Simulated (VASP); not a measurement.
# LaNi2P2 (I4/mmm) in VASP: single point with r2SCAN

Aim: the single point of LaNi2P2 with r2SCAN.

Everything below comes from runs of VASP 6.6.1. Logs are shortened: lines on timing, memory, paths and dates and some standing lists are left out, and cuts for length are marked.

**1. Starting point**

The structure is tetragonal, space group I4/mmm (No. 139). The conventional cell has a = 4.007 Å, b = 4.007 Å, c = 9.632 Å, α = 90.00°, β = 90.00°, γ = 90.00°. La (site symmetry 4/mmm) has 8 P at 3.07 Å and 8 Ni at 3.13 Å as nearest neighbours. Ni (site symmetry -4m2) has 4 P at 2.34 Å as nearest neighbours. Around P (site symmetry 4mm) lie 4 Ni at 2.34 Å and 1 P at 2.39 Å.

**2. Single point, r2SCAN**

POSCAR reads:

```
LaNi2P2
1.0
   -2.0035000000      2.0035000000      4.8160000000
    2.0035000000     -2.0035000000      4.8160000000
    2.0035000000      2.0035000000     -4.8160000000
La Ni P
1 2 2
Direct
    0.0000000000      0.0000000000      0.0000000000
    0.7500000000      0.2500000000      0.5000000000
    0.2500000000      0.7500000000      0.5000000000
    0.3760000000      0.3760000000      0.0000000000
    0.6240000000      0.6240000000      0.0000000000
```

INCAR.step1 reads:

```
  PREC = Accurate
  ENCUT = 520
  ISMEAR = 0
  SIGMA = 0.1
  LREAL = F
  LASPH = T
  NELM = 100
  NBANDS = 28
  GGA = PE
  ALGO = Normal
  EDIFF = 1E-4
  LWAVE = T
  LCHARG = F
```

INCAR.step2 reads:

```
  PREC = Accurate
  ENCUT = 520
  EDIFF = 1E-6
  ISMEAR = 0
  SIGMA = 0.1
  LREAL = F
  LASPH = T
  NELM = 100
  ALGO = Normal
  ISIF = 2
  LWAVE = F
  LCHARG = T
  METAGGA = R2SCAN
  LMIXTAU = T
  LELF = T
  LVHAR = T
  NBANDS = 28
  ISTART = 1
```

KPOINTS reads:

```
Automatic mesh
0
Gamma
  6 6 6
```

Potentials or basis: VASP PAW PBE potentials, release 64 (La, Ni, P).

Command:

```
cat potpaw_PBE.64/La/POTCAR potpaw_PBE.64/Ni/POTCAR potpaw_PBE.64/P/POTCAR > POTCAR
cp INCAR.step1 INCAR
mpirun -np 1 vasp_std > vasp.out
cp INCAR.step2 INCAR
mpirun -np 1 vasp_std > vasp.out
```

OUTCAR:

```text
PREC = Accurate
   ENCUT = 520
   EDIFF = 1E-6
   ISMEAR = 0
   LREAL = F
   LASPH = T
   NELM = 100
   ISIF = 2
   METAGGA = R2SCAN
   ISTART = 1

 ion  position               nearest neighbor table
   1  0.000  0.000  0.000-   5 3.07   5 3.07   5 3.07   4 3.07   5 3.07   4 3.07   4 3.07   4 3.07
                             2 3.13   3 3.13   2 3.13   3 3.13   2 3.13   2 3.13   3 3.13   3 3.13
   2  0.750  0.250  0.500-   4 2.34   5 2.34   4 2.34   5 2.34   3 2.83   3 2.83   3 2.83   3 2.83
                             1 3.13   1 3.13   1 3.13   1 3.13
   3  0.250  0.750  0.500-   4 2.34   5 2.34   4 2.34   5 2.34   2 2.83   2 2.83   2 2.83   2 2.83
                             1 3.13   1 3.13   1 3.13   1 3.13
   4  0.376  0.376  0.000-   2 2.34   3 2.34   3 2.34   2 2.34   5 2.39   1 3.07   1 3.07   1 3.07
                             1 3.07
   5  0.624  0.624  0.000-   3 2.34   2 2.34   2 2.34   3 2.34   4 2.39   1 3.07   1 3.07   1 3.07
                             1 3.07

  LATTYP: Found a body centered tetragonal cell.
 ALAT       =     4.0070000000
 C/A-ratio  =     2.4037933616

  Lattice vectors:

 A1 = (  -2.0035000000,   2.0035000000,   4.8160000000)
 A2 = (   2.0035000000,  -2.0035000000,   4.8160000000)
 A3 = (   2.0035000000,   2.0035000000,  -4.8160000000)

Analysis of symmetry for initial positions (statically):
=====================================================================
 Subroutine PRICEL returns:
 Original cell was already a primitive cell.

 Routine SETGRP: Setting up the symmetry group for a
 body centered tetragonal supercell.

 Subroutine GETGRP returns: Found 16 space group operations
 (whereof 16 operations were pure point group operations)
 out of a pool of 16 trial point group operations.

The static configuration has the point symmetry D_4h.

Analysis of symmetry for dynamics (positions and initial velocities):
=====================================================================
 Subroutine PRICEL returns:
 Original cell was already a primitive cell.

 Routine SETGRP: Setting up the symmetry group for a
 body centered tetragonal supercell.

 Subroutine GETGRP returns: Found 16 space group operations
 (whereof 16 operations were pure point group operations)
 out of a pool of 16 trial point group operations.

The dynamic configuration has the point symmetry D_4h.

 Subroutine INISYM returns: Found 16 space group operations
 (whereof 16 operations are pure point group operations),
 and found     1 'primitive' translations

----------------------------------------------------------------------------------------

                                     Primitive cell

  volume of cell :      77.3259

  direct lattice vectors                    reciprocal lattice vectors
    -2.003500000  2.003500000  4.816000000     0.000000000  0.249563264  0.103820598
     2.003500000 -2.003500000  4.816000000     0.249563264  0.000000000  0.103820598
     2.003500000  2.003500000 -4.816000000     0.249563264  0.249563264  0.000000000

  length of vectors
     5.587654293  5.587654293  5.587654293     0.270297132  0.270297132  0.352935753

  position of ions in fractional coordinates (direct lattice)
     0.000000000  0.000000000  0.000000000
     0.750000000  0.250000000  0.500000000
     0.250000000  0.750000000  0.500000000
     0.376000000  0.376000000  0.000000000
     0.624000000  0.624000000  0.000000000

  ion indices of the primitive-cell ions
   primitive index   ion index
                 1           1
                 2           2
                 3           3
                 4           4
                 5           5

----------------------------------------------------------------------------------------

 KPOINTS: Automatic mesh

Automatic generation of k-mesh.
 Grid dimensions read from file:
 generate k-points for:    6    6    6

 Generating k-lattice:

  Cartesian coordinates                     Fractional coordinates (reciprocal lattice)
     0.000000000  0.041593877  0.017303433     0.166666667  0.000000000  0.000000000
     0.041593877  0.000000000  0.017303433     0.000000000  0.166666667  0.000000000
     0.041593877  0.041593877  0.000000000     0.000000000  0.000000000  0.166666667

  Length of vectors
     0.045049522  0.045049522  0.058822626

  Shift w.r.t. Gamma in fractional coordinates (k-lattice)
     0.000000000  0.000000000  0.000000000

 Subroutine IBZKPT returns following result:
 ===========================================

 Found     30 irreducible k-points:

 Following reciprocal coordinates:
            Coordinates               Weight
  0.000000  0.000000  0.000000      1.000000
  0.166667  0.000000 -0.000000      8.000000
  0.333333 -0.000000  0.000000      8.000000
  0.500000  0.000000 -0.000000      4.000000
  0.166667  0.166667 -0.000000      8.000000
  0.333333  0.166667  0.000000     16.000000
[... 16 lines left out ...]
 -0.333333 -0.333333  0.166667      8.000000
 -0.166667 -0.333333  0.166667      8.000000
 [... further k-points ...]
   k-points           NKPTS =     30   k-points in BZ     NKDIM =     30   number of bands    NBANDS=     28
   number of dos      NEDOS =    301   number of ions     NIONS =      5
   total plane-waves  NPLWV =  74088
   dimension x,y,z NGX =    42 NGY =   42 NGZ =   42
   dimension x,y,z NGXF=    84 NGYF=   84 NGZF=   84
   ions per type =               1   2   2
   NGX,Y,Z   is equivalent  to a cutoff of  12.50, 12.50, 12.50 a.u.
   NGXF,Y,Z  is equivalent  to a cutoff of  24.99, 24.99, 24.99 a.u.
 SYSTEM =  unknown system
   PREC   = accura    normal or accurate (medium, high low for compatibility)
   ISTART =      1    job   : 0-new  1-cont  2-samecut
   ICHARG =      0    charge: 1-file 2-atom 10-const
   ISPIN  =      1    spin polarized calculation?
   LNONCOLLINEAR =      F non collinear calculations
   LSORBIT =      F    spin-orbit coupling
   LASPH  =      T    aspherical Exc in radial PAW
   ENCUT  =  520.0 eV  38.22 Ry    6.18 a.u.  10.39 10.39 10.39*2*pi/ulx,y,z
   NELM   =    100;   NELMIN=  2; NELMDL=  0     # of ELM steps
   EDIFF  = 0.1E-05   stopping-criterion for ELM
   LREAL  =      F    real-space projection
   EDIFFG = 0.1E-04   stopping-criterion for IOM
   NSW    =      0    number of steps for IOM
   IBRION =     -1    ionic relax: 0-MD 1-quasi-New 2-CG
   NFREE  =      0    steps in history (QN), initial steepest desc. (CG)
   ISIF   =      2    stress and relaxation
   ISYM   =      2    0-nonsym 1-usesym 2-fastsym
   POTIM  = 0.5000    time-step for ionic-motion
   TEBEG  =    0.0;   TEEND  =   0.0 temperature during run
   PSTRESS=    0.0 pullay stress
   NELECT =      41.0000    total number of electrons
   NUPDOWN=      -1.0000    fix difference up-down
   EMIN   =  10.00;   EMAX   =-10.00  energy-range for DOS
   EFERMI =   0.00;   METHOD = LEGACY
   ISMEAR =     0;   SIGMA  =   0.10  broadening in eV -4-tet -1-fermi 0-gaus
   EFERMI_NEDOS =   21; number of points for ismear=-14 and -15
   IALGO  =     38    algorithm
   IMIX   =      4    mixing-type and parameters
     AMIX     =   0.40;   BMIX     =  1.00
     AMIX_MAG =   1.60;   BMIX_MAG =  1.00
  volume/ion in A,a.u.               =      15.47       104.36
  Fermi-wavevector in a.u.,A,eV,Ry     =   1.325036  2.503955 23.888032  1.755721
  Thomas-Fermi vector in A             =   2.454527
   LORBIT       =      0    0 simple, 1 ext, 2 COOP (PROOUT), +10 PAW based schemes
   METAGGA = R2SCAN    functional components
   LHFCALC =     F    Hartree Fock is set to
   AEXX    =    0.0000 exact exchange contribution
   IVDW    =     0    specifies the selected vdW correction
   LEPSILON=     F    determine dielectric tensor
   LRPA    =     F    only Hartree local field effects (RPA)
 non-spin polarized calculation
 Gauss-broadening in eV      SIGMA  =   0.10
  energy-cutoff  :      520.00
  volume of cell :       77.33
 maximum number of plane-waves:      2113
 NGX is ok and might be reduce to    42
   NGX = 21   NGY = 21   NGZ = 21

 number of electron      41.0000009 magnetization

 Free energy of the ion-electron system (eV)
  ---------------------------------------------------
  ext. energy  EPLUGINS =         0.00000000
  ---------------------------------------------------
  free energy    TOTEN  =       -76.83525196 eV

  energy without entropy =      -76.82475928  energy(sigma->0) =      -76.83000562

 E-fermi :  10.3237     XC(G=0): -12.4752

 val. band max:       10.3214596788   @ k =  -0.1667   0.5000   0.1667
 cond. band min:      10.3247396141   @ k =   0.0000   0.0000   0.0000
 fundamental gap:      0.0032799353
 Fermi energy:        10.3237042479

 k-point     1 :       0.0000    0.0000    0.0000
  band No.  band energies     occupation
      1     -23.0470      2.00000
      2      -6.6072      2.00000
      3      -6.3504      2.00000
      4      -6.3504      2.00000
      5      -3.5452      2.00000
      6       0.2171      2.00000
[... 20 lines left out ...]
     27      13.5770      0.00000
     28      13.5770      0.00000

 k-point     2 :       0.1667    0.0000   -0.0000
  band No.  band energies     occupation
      1     -23.0359      2.00000
      2      -6.6601      2.00000
      3      -6.5834      2.00000
      4      -6.3259      2.00000
      5      -3.0960      2.00000
      6      -0.0216      2.00000
[... 20 lines left out ...]
     27      13.5301      0.00000
     28      13.5787      0.00000

 k-point     3 :       0.3333   -0.0000    0.0000
  band No.  band energies     occupation
      1     -23.0136      2.00000
      2      -7.1122      2.00000
      3      -6.5597      2.00000
      4      -6.2760      2.00000
      5      -2.2375      2.00000
      6      -0.4969      2.00000
[... 616 lines left out ...]
      3      -6.6294      2.00000
      4      -6.4855      2.00000
      5      -2.3968      2.00000
      6      -0.8164      2.00000
[... 20 lines left out ...]
     27      13.3992      0.00000
     28      13.4102      0.00000

 k-point    24 :      -0.1667   -0.3333    0.1667
  band No.  band energies     occupation
      1     -23.0344      2.00000
      2      -6.7353      2.00000
      3      -6.6054      2.00000
      4      -6.3271      2.00000
      5      -2.7935      2.00000
      6      -0.5724      2.00000
[... 20 lines left out ...]
     27      13.4969      0.00000
     28      13.5526      0.00000

 [... further k-points ...]

------------------------ aborting loop because EDIFF is reached ----------------------------------------

  FORCE on cell =-STRESS in cart. coord.  units (eV):
  Direction    XX          YY          ZZ          XY          YZ          ZX
  --------------------------------------------------------------------------------------
  -------------------------------------------------------------------------------------
  Total       -0.9883279     -0.9883279     -1.6636252      0.0000000      0.0000000      0.0000000
  in kB      -20.4779506    -20.4779506    -34.4699711      0.0000000      0.0000000      0.0000000
  external PRESSURE =     -25.1419574 kB  Pullay stress =       0.0000000 kB

 VOLUME and BASIS-vectors are now :
 -----------------------------------------------------------------------------
  energy-cutoff  :      520.00
  volume of cell :       77.33
      direct lattice vectors                 reciprocal lattice vectors
    -2.003500000  2.003500000  4.816000000     0.000000000  0.249563264  0.103820598
     2.003500000 -2.003500000  4.816000000     0.249563264  0.000000000  0.103820598
     2.003500000  2.003500000 -4.816000000     0.249563264  0.249563264  0.000000000

 POSITION                                       TOTAL-FORCE (eV/Angst)
 -----------------------------------------------------------------------------------
      0.00000      0.00000      0.00000         0.000000      0.000000     -0.000000
      0.00000      2.00350      2.40800         0.000000      0.000000     -0.000000
      2.00350      0.00000      2.40800         0.000000      0.000000     -0.000000
      0.00000      0.00000      3.62163        -0.000000     -0.000000     -0.888410
      0.00000      0.00000      6.01037        -0.000000     -0.000000      0.888410
 -----------------------------------------------------------------------------------
    total drift:                                0.000000      0.000000      0.000000

  FREE ENERGIE OF THE ION-ELECTRON SYSTEM (eV)
  ---------------------------------------------------
  free  energy   TOTEN  =       -76.8352519606 eV

  energy  without entropy=      -76.8247592789  energy(sigma->0) =      -76.83000562
```

It took 7.8 min on 1 thread of AMD EPYC 7R13 (Zen 3), shared host; peak memory 0.31 GiB.

What came out:

* Free energy: -76.8353 eV
* Pressure: -2.5 GPa
* Largest force: 0.888 eV/Å
* Band gap on the k mesh: none (metal or under the smearing width)

Forces on the atoms (eV/Å):
```
La   0.000  0.000  0.000
Ni   0.000  0.000  0.000
Ni   0.000  0.000  0.000
P    0.000  0.000 -0.888
P    0.000  0.000  0.888
```

Stress tensor (GPa, compression positive):
```
-2.05  0.00  0.00
 0.00 -2.05  0.00
 0.00  0.00 -3.45
```

Caveat: the k mesh is coarse (spacing up to 0.37 Å⁻¹), so the values aren't converged; the PAW data sets were made with another functional, which shifts forces and pressure a little. The run has no spin-orbit coupling, so splittings on La are missing.
